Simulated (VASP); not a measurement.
# InP (Fm-3m) in VASP: notebook, part 6 of 7

VASP 6.6.1. The steps go on from the part before.

## Step 86: Equation of state, PBEsol, 21.86 Å³/atom

INCAR reads:

```
PREC = Accurate
ENCUT = 400
EDIFF = 1E-6
ISMEAR = 0
SIGMA = 0.05
LREAL = F
LASPH = T
NELM = 100
ALGO = Normal
ISIF = 2
LWAVE = F
LCHARG = F
GGA = PS
ADDGRID = F
```

KPOINTS reads:

```
Automatic mesh
0
Gamma
  10 10 10
```

POSCAR reads:

```
InP
1.0
    0.0000000000      2.7962499810      2.7962499810
    2.7962499810      0.0000000000      2.7962499810
    2.7962499810      2.7962499810      0.0000000000
In P
1 1
Direct
    0.0000000000      0.0000000000      0.0000000000
    0.5000000000      0.5000000000      0.5000000000
```

Started as:

```sh
$ cat potpaw_PBE.64/In_d/POTCAR potpaw_PBE.64/P/POTCAR > POTCAR
$ mpirun -np 1 vasp_std > vasp.out
```

It took 18 s on 1 thread of Intel Xeon Platinum 8488C (Sapphire Rapids), shared host; peak memory 0.16 GiB.

The run converged, but some of its settings lie outside the range that counts as converged, so its numbers aren't taken as properties of the crystal.

What came out:

| Item | Value |
| --- | --- |
| Free energy | -8.7540 eV |
| Pressure | -5.1 GPa |
| Band gap on the k mesh | none (metal or under the smearing width) |

Caveat: the PAW data sets were made with another functional, which shifts forces and pressure a little.

## Step 87: Equation of state, PBEsol, 20.59 Å³/atom

INCAR: that of step 86 with these lines changed.

```diff
@@ -3,3 +3,3 @@
 EDIFF = 1E-6
-ISMEAR = 0
+ISMEAR = -5
 SIGMA = 0.05
```

KPOINTS is that of step 86.

POSCAR reads:

```
InP
1.0
    0.0000000000      2.7408640675      2.7408640675
    2.7408640675      0.0000000000      2.7408640675
    2.7408640675      2.7408640675      0.0000000000
In P
1 1
Direct
    0.0000000000      0.0000000000      0.0000000000
    0.5000000000      0.5000000000      0.5000000000
```

Potentials or basis: VASP PAW PBE potentials, release 64 (In_d, P).

Started as:

```sh
$ cat potpaw_PBE.64/In_d/POTCAR potpaw_PBE.64/P/POTCAR > POTCAR
$ mpirun -np 1 vasp_std > vasp.out
```

It took 15 s on 1 thread of Intel Xeon Platinum 8488C (Sapphire Rapids), shared host; peak memory 0.16 GiB.

These settings aren't checked as converged: the numbers below hold their error.

Results:

* Free energy: -8.7986 eV
* Pressure: -1.2 GPa
* Band gap on the k mesh: none (metal or under the smearing width)

Caveat: the PAW data sets were made with another functional, which shifts forces and pressure a little; tetrahedron occupations give inexact forces and stress in metals.

## Step 88: Equation of state, PBEsol, 21.86 Å³/atom

INCAR is that of step 87.

KPOINTS is that of step 87.

POSCAR reads:

```
InP
1.0
    0.0000000000      2.7962499810      2.7962499810
    2.7962499810      0.0000000000      2.7962499810
    2.7962499810      2.7962499810      0.0000000000
In P
1 1
Direct
    0.0000000000      0.0000000000      0.0000000000
    0.5000000000      0.5000000000      0.5000000000
```

Started as:

```sh
$ cat potpaw_PBE.64/In_d/POTCAR potpaw_PBE.64/P/POTCAR > POTCAR
$ mpirun -np 1 vasp_std > vasp.out
```

Wall time 22 s (1 thread of Intel Xeon Platinum 8488C (Sapphire Rapids), shared host); peak memory 0.16 GiB.

These settings aren't checked as converged: the numbers below hold their error.

What came out:

* Free energy: -8.7473 eV
* Pressure: -5.3 GPa
* Band gap on the k mesh: none (metal or under the smearing width)

Caveat: the PAW data sets were made with another functional, which shifts forces and pressure a little; tetrahedron occupations give inexact forces and stress in metals.

## Step 89: Equation of state, PBEsol, 20.59 Å³/atom

INCAR: that of step 88 with these lines changed.

```diff
@@ -1,5 +1,5 @@
 PREC = Accurate
-ENCUT = 400
+ENCUT = 500
 EDIFF = 1E-6
-ISMEAR = -5
+ISMEAR = 0
 SIGMA = 0.05
```

KPOINTS reads:

```
Automatic mesh
0
Gamma
  9 9 9
```

POSCAR reads:

```
InP
1.0
    0.0000000000      2.7408640675      2.7408640675
    2.7408640675      0.0000000000      2.7408640675
    2.7408640675      2.7408640675      0.0000000000
In P
1 1
Direct
    0.0000000000      0.0000000000      0.0000000000
    0.5000000000      0.5000000000      0.5000000000
```

Started as:

```sh
$ cat potpaw_PBE.64/In_d/POTCAR potpaw_PBE.64/P/POTCAR > POTCAR
$ mpirun -np 1 vasp_std > vasp.out
```

Wall time 22 s (1 thread of Intel Xeon Platinum 8488C (Sapphire Rapids), shared host); peak memory 0.16 GiB.

The run converged, but some of its settings lie outside the range that counts as converged, so its numbers aren't taken as properties of the crystal.

What came out:

- Free energy: -8.8059 eV
- Pressure: -1.0 GPa
- Band gap on the k mesh: none (metal or under the smearing width)

Caveat: the PAW data sets were made with another functional, which shifts forces and pressure a little.

## Step 90: Equation of state, PBEsol, 21.86 Å³/atom

INCAR is that of step 89.

KPOINTS is that of step 89.

POSCAR reads:

```
InP
1.0
    0.0000000000      2.7962499810      2.7962499810
    2.7962499810      0.0000000000      2.7962499810
    2.7962499810      2.7962499810      0.0000000000
In P
1 1
Direct
    0.0000000000      0.0000000000      0.0000000000
    0.5000000000      0.5000000000      0.5000000000
```

Potentials or basis: VASP PAW PBE potentials, release 64 (In_d, P).

Started as:

```sh
$ cat potpaw_PBE.64/In_d/POTCAR potpaw_PBE.64/P/POTCAR > POTCAR
$ mpirun -np 1 vasp_std > vasp.out
```

Wall time 25 s (1 thread of Intel Xeon Platinum 8488C (Sapphire Rapids), shared host); peak memory 0.17 GiB.

These settings aren't checked as converged: the numbers below hold their error.

Results:

* Free energy: -8.7566 eV
* Pressure: -5.1 GPa
* Band gap on the k mesh: none (metal or under the smearing width)

Caveat: the PAW data sets were made with another functional, which shifts forces and pressure a little.

## Step 91: Equation of state, PBEsol, 20.59 Å³/atom

INCAR is that of step 90.

KPOINTS reads:

```
Automatic mesh
0
Gamma
  10 10 10
```

POSCAR reads:

```
InP
1.0
    0.0000000000      2.7408640675      2.7408640675
    2.7408640675      0.0000000000      2.7408640675
    2.7408640675      2.7408640675      0.0000000000
In P
1 1
Direct
    0.0000000000      0.0000000000      0.0000000000
    0.5000000000      0.5000000000      0.5000000000
```

Started as:

```sh
$ cat potpaw_PBE.64/In_d/POTCAR potpaw_PBE.64/P/POTCAR > POTCAR
$ mpirun -np 1 vasp_std > vasp.out
```

It took 19 s on 1 thread of Intel Xeon Platinum 8488C (Sapphire Rapids), shared host; peak memory 0.16 GiB.

The run converged, but some of its settings lie outside the range that counts as converged, so its numbers aren't taken as properties of the crystal.

What came out:

| Property | Result |
| --- | --- |
| Free energy | -8.8036 eV |
| Pressure | -1.0 GPa |
| Band gap on the k mesh | none (metal or under the smearing width) |

Caveat: the PAW data sets were made with another functional, which shifts forces and pressure a little.

## Step 92: Equation of state, PBEsol, 21.86 Å³/atom

INCAR is that of step 91.

KPOINTS is that of step 91.

POSCAR reads:

```
InP
1.0
    0.0000000000      2.7962499810      2.7962499810
    2.7962499810      0.0000000000      2.7962499810
    2.7962499810      2.7962499810      0.0000000000
In P
1 1
Direct
    0.0000000000      0.0000000000      0.0000000000
    0.5000000000      0.5000000000      0.5000000000
```

Started as:

```sh
$ cat potpaw_PBE.64/In_d/POTCAR potpaw_PBE.64/P/POTCAR > POTCAR
$ mpirun -np 1 vasp_std > vasp.out
```

It took 23 s on 1 thread of Intel Xeon Platinum 8488C (Sapphire Rapids), shared host; peak memory 0.17 GiB.

These settings aren't checked as converged: the numbers below hold their error.

What came out:

```yaml
Free_energy: -8.7542 eV
Pressure: -5.1 GPa
Band_gap_on_the_k_mesh: none (metal or under the smearing width)
```

Caveat: the PAW data sets were made with another functional, which shifts forces and pressure a little.

## Step 93: Equation of state, PBEsol, 20.59 Å³/atom

INCAR: that of step 92 with these lines changed.

```diff
@@ -1,2 +1,2 @@
-PREC = Accurate
+PREC = Low
 ENCUT = 500
```

KPOINTS is that of step 92.

POSCAR reads:

```
InP
1.0
    0.0000000000      2.7408640675      2.7408640675
    2.7408640675      0.0000000000      2.7408640675
    2.7408640675      2.7408640675      0.0000000000
In P
1 1
Direct
    0.0000000000      0.0000000000      0.0000000000
    0.5000000000      0.5000000000      0.5000000000
```

Potentials or basis: VASP PAW PBE potentials, release 64 (In_d, P).

Started as:

```sh
$ cat potpaw_PBE.64/In_d/POTCAR potpaw_PBE.64/P/POTCAR > POTCAR
$ mpirun -np 1 vasp_std > vasp.out
```

Run time: 18 s. Hardware: 1 thread of Intel Xeon Platinum 8488C (Sapphire Rapids), shared host; peak memory 0.12 GiB.

These settings aren't checked as converged: the numbers below hold their error.

What came out:

```
Free energy            : -8.8041 eV
Pressure               : -1.0 GPa
Band gap on the k mesh : none (metal or under the smearing width)
```

Caveat: the PAW data sets were made with another functional, which shifts forces and pressure a little.

## Step 94: Equation of state, PBEsol, 21.86 Å³/atom

INCAR is that of step 93.

KPOINTS is that of step 93.

POSCAR reads:

```
InP
1.0
    0.0000000000      2.7962499810      2.7962499810
    2.7962499810      0.0000000000      2.7962499810
    2.7962499810      2.7962499810      0.0000000000
In P
1 1
Direct
    0.0000000000      0.0000000000      0.0000000000
    0.5000000000      0.5000000000      0.5000000000
```

Started as:

```sh
$ cat potpaw_PBE.64/In_d/POTCAR potpaw_PBE.64/P/POTCAR > POTCAR
$ mpirun -np 1 vasp_std > vasp.out
```

Run time: 9.3 s. Hardware: 1 thread of Intel Xeon Platinum 8488C (Sapphire Rapids), shared host; peak memory 0.12 GiB.

These settings aren't checked as converged: the numbers below hold their error.

Results:

```yaml
Free_energy: -8.7541 eV
Pressure: -5.2 GPa
Band_gap_on_the_k_mesh: none (metal or under the smearing width)
```

Caveat: the PAW data sets were made with another functional, which shifts forces and pressure a little.

## Step 95: Equation of state, PBEsol, 20.59 Å³/atom

INCAR: that of step 94 with these lines changed.

```diff
@@ -1,2 +1,2 @@
-PREC = Low
+PREC = Normal
 ENCUT = 500
```

KPOINTS is that of step 94.

POSCAR reads:

```
InP
1.0
    0.0000000000      2.7408640675      2.7408640675
    2.7408640675      0.0000000000      2.7408640675
    2.7408640675      2.7408640675      0.0000000000
In P
1 1
Direct
    0.0000000000      0.0000000000      0.0000000000
    0.5000000000      0.5000000000      0.5000000000
```

Started as:

```sh
$ cat potpaw_PBE.64/In_d/POTCAR potpaw_PBE.64/P/POTCAR > POTCAR
$ mpirun -np 1 vasp_std > vasp.out
```

Wall time 16 s (1 thread of Intel Xeon Platinum 8488C (Sapphire Rapids), shared host); peak memory 0.14 GiB.

These settings aren't checked as converged: the numbers below hold their error.

What came out:

```yaml
Free_energy: -8.8036 eV
Pressure: -1.0 GPa
Band_gap_on_the_k_mesh: none (metal or under the smearing width)
```

Caveat: the PAW data sets were made with another functional, which shifts forces and pressure a little.

## Step 96: Equation of state, PBEsol, 21.86 Å³/atom

INCAR is that of step 95.

KPOINTS is that of step 95.

POSCAR reads:

```
InP
1.0
    0.0000000000      2.7962499810      2.7962499810
    2.7962499810      0.0000000000      2.7962499810
    2.7962499810      2.7962499810      0.0000000000
In P
1 1
Direct
    0.0000000000      0.0000000000      0.0000000000
    0.5000000000      0.5000000000      0.5000000000
```

Potentials or basis: VASP PAW PBE potentials, release 64 (In_d, P).

Started as:

```sh
$ cat potpaw_PBE.64/In_d/POTCAR potpaw_PBE.64/P/POTCAR > POTCAR
$ mpirun -np 1 vasp_std > vasp.out
```

Run time: 12 s. Hardware: 1 thread of Intel Xeon Platinum 8488C (Sapphire Rapids), shared host; peak memory 0.15 GiB.

The run converged, but some of its settings lie outside the range that counts as converged, so its numbers aren't taken as properties of the crystal.

Results:

| Quantity | Value |
| --- | --- |
| Free energy | -8.7542 eV |
| Pressure | -5.1 GPa |
| Band gap on the k mesh | none (metal or under the smearing width) |

Caveat: the PAW data sets were made with another functional, which shifts forces and pressure a little.

## Step 97: Equation of state, PBEsol, 20.59 Å³/atom

INCAR: that of step 96 with these lines changed.

```diff
@@ -1,2 +1,2 @@
-PREC = Normal
+PREC = Accurate
 ENCUT = 500
@@ -5,3 +5,3 @@
 SIGMA = 0.05
-LREAL = F
+LREAL = Auto
 LASPH = T
```

KPOINTS is that of step 96.

POSCAR reads:

```
InP
1.0
    0.0000000000      2.7408640675      2.7408640675
    2.7408640675      0.0000000000      2.7408640675
    2.7408640675      2.7408640675      0.0000000000
In P
1 1
Direct
    0.0000000000      0.0000000000      0.0000000000
    0.5000000000      0.5000000000      0.5000000000
```

Started as:

```sh
$ cat potpaw_PBE.64/In_d/POTCAR potpaw_PBE.64/P/POTCAR > POTCAR
$ mpirun -np 1 vasp_std > vasp.out
```

Wall time 43 s (1 thread of Intel Xeon Platinum 8488C (Sapphire Rapids), shared host); peak memory 0.16 GiB.

These settings aren't checked as converged: the numbers below hold their error.

Results:

```
Free energy            : -8.8040 eV
Pressure               : -1.0 GPa
Band gap on the k mesh : none (metal or under the smearing width)
```

Caveat: the PAW data sets were made with another functional, which shifts forces and pressure a little.

## Step 98: Equation of state, PBEsol, 21.86 Å³/atom

INCAR is that of step 97.

KPOINTS is that of step 97.

POSCAR reads:

```
InP
1.0
    0.0000000000      2.7962499810      2.7962499810
    2.7962499810      0.0000000000      2.7962499810
    2.7962499810      2.7962499810      0.0000000000
In P
1 1
Direct
    0.0000000000      0.0000000000      0.0000000000
    0.5000000000      0.5000000000      0.5000000000
```

Started as:

```sh
$ cat potpaw_PBE.64/In_d/POTCAR potpaw_PBE.64/P/POTCAR > POTCAR
$ mpirun -np 1 vasp_std > vasp.out
```

It took 57 s on 1 thread of Intel Xeon Platinum 8488C (Sapphire Rapids), shared host; peak memory 0.16 GiB.

The run converged, but some of its settings lie outside the range that counts as converged, so its numbers aren't taken as properties of the crystal.

What came out:

```yaml
Free_energy: -8.7552 eV
Pressure: -5.1 GPa
Band_gap_on_the_k_mesh: none (metal or under the smearing width)
```

Caveat: the PAW data sets were made with another functional, which shifts forces and pressure a little.

## Step 99: Equation of state, PBEsol, 20.59 Å³/atom

INCAR: that of step 98 with these lines changed.

```diff
@@ -2,6 +2,6 @@
 ENCUT = 500
-EDIFF = 1E-6
+EDIFF = 1E-4
 ISMEAR = 0
 SIGMA = 0.05
-LREAL = Auto
+LREAL = F
 LASPH = T
```

KPOINTS is that of step 98.

POSCAR reads:

```
InP
1.0
    0.0000000000      2.7408640675      2.7408640675
    2.7408640675      0.0000000000      2.7408640675
    2.7408640675      2.7408640675      0.0000000000
In P
1 1
Direct
    0.0000000000      0.0000000000      0.0000000000
    0.5000000000      0.5000000000      0.5000000000
```

Potentials or basis: VASP PAW PBE potentials, release 64 (In_d, P).

Started as:

```sh
$ cat potpaw_PBE.64/In_d/POTCAR potpaw_PBE.64/P/POTCAR > POTCAR
$ mpirun -np 1 vasp_std > vasp.out
```

Run time: 12 s. Hardware: 1 thread of Intel Xeon Platinum 8488C (Sapphire Rapids), shared host; peak memory 0.16 GiB.

These settings aren't checked as converged: the numbers below hold their error.

Results:

```
Free energy            : -8.8036 eV
Pressure               : -0.8 GPa
Band gap on the k mesh : none (metal or under the smearing width)
```

Caveat: the PAW data sets were made with another functional, which shifts forces and pressure a little.

## Step 100: Equation of state, PBEsol, 21.86 Å³/atom

INCAR is that of step 99.

KPOINTS is that of step 99.

POSCAR reads:

```
InP
1.0
    0.0000000000      2.7962499810      2.7962499810
    2.7962499810      0.0000000000      2.7962499810
    2.7962499810      2.7962499810      0.0000000000
In P
1 1
Direct
    0.0000000000      0.0000000000      0.0000000000
    0.5000000000      0.5000000000      0.5000000000
```

Started as:

```sh
$ cat potpaw_PBE.64/In_d/POTCAR potpaw_PBE.64/P/POTCAR > POTCAR
$ mpirun -np 1 vasp_std > vasp.out
```

Run time: 25 s. Hardware: 1 thread of Intel Xeon Platinum 8488C (Sapphire Rapids), shared host; peak memory 0.17 GiB.

The run converged, but some of its settings lie outside the range that counts as converged, so its numbers aren't taken as properties of the crystal.

What came out:

| Property | Result |
| --- | --- |
| Free energy | -8.7542 eV |
| Pressure | -5.0 GPa |
| Band gap on the k mesh | none (metal or under the smearing width) |

Caveat: the PAW data sets were made with another functional, which shifts forces and pressure a little.

## Step 101: Equation of state, PBEsol, 20.59 Å³/atom

INCAR: that of step 100 with these lines changed.

```diff
@@ -1,4 +1,4 @@
 PREC = Accurate
-ENCUT = 500
-EDIFF = 1E-4
+ENCUT = 400
+EDIFF = 1E-6
 ISMEAR = 0
```

KPOINTS reads:

```
Automatic mesh
0
Gamma
  12 12 12
```

POSCAR reads:

```
InP
1.0
    0.0000000000      2.7408640675      2.7408640675
    2.7408640675      0.0000000000      2.7408640675
    2.7408640675      2.7408640675      0.0000000000
In P
1 1
Direct
    0.0000000000      0.0000000000      0.0000000000
    0.5000000000      0.5000000000      0.5000000000
```

Started as:

```sh
$ cat potpaw_PBE.64/In_d/POTCAR potpaw_PBE.64/P/POTCAR > POTCAR
$ mpirun -np 1 vasp_std > vasp.out
```

It took 35 s on 1 thread of Intel Xeon Platinum 8488C (Sapphire Rapids), shared host; peak memory 0.17 GiB.

The run converged, but some of its settings lie outside the range that counts as converged, so its numbers aren't taken as properties of the crystal.

What came out:

```yaml
Free_energy: -8.7924 eV
Pressure: -1.2 GPa
Band_gap_on_the_k_mesh: none (metal or under the smearing width)
```

Caveat: the PAW data sets were made with another functional, which shifts forces and pressure a little.

## Step 102: Equation of state, PBEsol, 21.86 Å³/atom

INCAR is that of step 101.

KPOINTS is that of step 101.

POSCAR reads:

```
InP
1.0
    0.0000000000      2.7962499810      2.7962499810
    2.7962499810      0.0000000000      2.7962499810
    2.7962499810      2.7962499810      0.0000000000
In P
1 1
Direct
    0.0000000000      0.0000000000      0.0000000000
    0.5000000000      0.5000000000      0.5000000000
```

Potentials or basis: VASP PAW PBE potentials, release 64 (In_d, P).

Started as:

```sh
$ cat potpaw_PBE.64/In_d/POTCAR potpaw_PBE.64/P/POTCAR > POTCAR
$ mpirun -np 1 vasp_std > vasp.out
```

Wall time 40 s (1 thread of Intel Xeon Platinum 8488C (Sapphire Rapids), shared host); peak memory 0.16 GiB.

The run converged, but some of its settings lie outside the range that counts as converged, so its numbers aren't taken as properties of the crystal.

What came out:

- Free energy: -8.7405 eV
- Pressure: -5.3 GPa
- Band gap on the k mesh: none (metal or under the smearing width)

Caveat: the PAW data sets were made with another functional, which shifts forces and pressure a little.

## Step 103: Equation of state, PBEsol, 20.59 Å³/atom

INCAR: that of step 102 with these lines changed.

```diff
@@ -1,3 +1,3 @@
 PREC = Accurate
-ENCUT = 400
+ENCUT = 600
 EDIFF = 1E-6
```

KPOINTS reads:

```
Automatic mesh
0
Gamma
  10 10 10
```

POSCAR reads:

```
InP
1.0
    0.0000000000      2.7408640675      2.7408640675
    2.7408640675      0.0000000000      2.7408640675
    2.7408640675      2.7408640675      0.0000000000
In P
1 1
Direct
    0.0000000000      0.0000000000      0.0000000000
    0.5000000000      0.5000000000      0.5000000000
```

Started as:

```sh
$ cat potpaw_PBE.64/In_d/POTCAR potpaw_PBE.64/P/POTCAR > POTCAR
$ mpirun -np 1 vasp_std > vasp.out
```

Run time: 19 s. Hardware: 1 thread of Intel Xeon Platinum 8488C (Sapphire Rapids), shared host; peak memory 0.19 GiB.

The run converged, but some of its settings lie outside the range that counts as converged, so its numbers aren't taken as properties of the crystal.

What came out:

* Free energy: -8.8041 eV
* Pressure: -1.0 GPa
* Band gap on the k mesh: none (metal or under the smearing width)

Caveat: the PAW data sets were made with another functional, which shifts forces and pressure a little.

## Step 104: Equation of state, PBEsol, 21.86 Å³/atom

INCAR is that of step 103.

KPOINTS is that of step 103.

POSCAR reads:

```
InP
1.0
    0.0000000000      2.7962499810      2.7962499810
    2.7962499810      0.0000000000      2.7962499810
    2.7962499810      2.7962499810      0.0000000000
In P
1 1
Direct
    0.0000000000      0.0000000000      0.0000000000
    0.5000000000      0.5000000000      0.5000000000
```

Started as:

```sh
$ cat potpaw_PBE.64/In_d/POTCAR potpaw_PBE.64/P/POTCAR > POTCAR
$ mpirun -np 1 vasp_std > vasp.out
```

Run time: 26 s. Hardware: 1 thread of Intel Xeon Platinum 8488C (Sapphire Rapids), shared host; peak memory 0.19 GiB.

The run converged, but some of its settings lie outside the range that counts as converged, so its numbers aren't taken as properties of the crystal.

Results:

| Item | Value |
| --- | --- |
| Free energy | -8.7547 eV |
| Pressure | -5.1 GPa |
| Band gap on the k mesh | none (metal or under the smearing width) |

Caveat: the PAW data sets were made with another functional, which shifts forces and pressure a little.

[end of part 6 of 7]
